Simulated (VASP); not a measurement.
Ba2YCu3O6:

```
Ba Y Cu O
1.0
     3.86500    0.00000    0.00000
     0.00000    3.86500    0.00000
     0.00000    0.00000   11.85200
Ba Y Cu O
2 1 3 6
Direct
  0.50000 0.50000 0.19510
  0.50000 0.50000 0.80490
  0.50000 0.50000 0.50000
  0.00000 0.00000 0.00000
  0.00000 0.00000 0.36090
  0.00000 0.00000 0.63910
  0.50000 0.00000 0.37930
  0.00000 0.50000 0.37930
  0.50000 0.00000 0.62070
  0.00000 0.50000 0.62070
  0.00000 0.00000 0.15210
  0.00000 0.00000 0.84790
```

```yaml
Program: VASP 6.6.1
Task: relaxation of cell and atoms
Functional: PBEsol
Potentials_or_basis: VASP PAW PBE potentials, release 64 (Ba_sv, Y_sv, Cu, O)
Cutoff: 600 eV
k_mesh: 10 × 10 × 4
Occupations: methfessel-paxton, width 0.1 eV
Spin: no spin polarisation
```

At the start: pressure -2.5 GPa; volume 14.75 Å³/atom.

Where does the relaxation end?

Over 15 steps the energy falls by 3.3 meV/atom and the volume is 14.54 Å³/atom (-1.5 %); space group P4/mmm (No. 123, to 0.05 Å).

Step by step:
| step | energy change (eV) | largest force (eV/Å) | pressure (GPa) | volume (Å³) |
| --- | --- | --- | --- | --- |
| 1 | 0.0000 | 0.1729 | -2.46 | 177.05 |
| 2 | -0.0187 | 0.1477 | 1.83 | 171.30 |
| 3 | -0.0311 | 0.1318 | 0.10 | 173.49 |
| 4 | -0.0331 | 0.1076 | 0.03 | 173.57 |
| 5 | -0.0336 | 0.1034 | 0.02 | 173.62 |
| 6 | -0.0352 | 0.0727 | 0.04 | 173.70 |
| 7 | -0.0373 | 0.0484 | 0.06 | 173.95 |
| 8 | -0.0381 | 0.0388 | -0.04 | 174.15 |
| 9 | -0.0387 | 0.0413 | -0.18 | 174.49 |
| 10 | -0.0391 | 0.0199 | 0.13 | 174.24 |
| 11 | -0.0391 | 0.0223 | 0.02 | 174.27 |
| 12 | -0.0391 | 0.0222 | 0.04 | 174.26 |
| 13 | -0.0391 | 0.0137 | 0.06 | 174.33 |
| 14 | -0.0391 | 0.0131 | -0.04 | 174.53 |
| 15 | -0.0392 | 0.0033 | -0.09 | 174.45 |

Final structure:
```
Ba Y Cu O
1.0
     3.83187    0.00000    0.00000
     0.00000    3.83187    0.00000
     0.00000    0.00000   11.88083
Ba Y Cu O
2 1 3 6
Cartesian
  1.9159 1.9159 2.3286
  1.9159 1.9159 9.5523
  1.9159 1.9159 5.9404
  0.0000 0.0000 0.0000
  0.0000 0.0000 4.3506
  0.0000 0.0000 7.5302
  1.9159 0.0000 4.5133
  0.0000 1.9159 4.5133
  1.9159 0.0000 7.3676
  0.0000 1.9159 7.3676
  0.0000 0.0000 1.7915
  0.0000 0.0000 10.0893
```

Caveat: the PAW data sets were made with another functional, which shifts forces and pressure a little; the run has no spin polarisation.

Time and hardware: the PBEsol cell relaxation behind this (12 atoms in its input) took 48 min on 4 MPI ranks of Intel Xeon Platinum 8488C (Sapphire Rapids). Command: `mpirun -np 4 vasp_std > vasp.out`. The host was shared, so the time is rough.
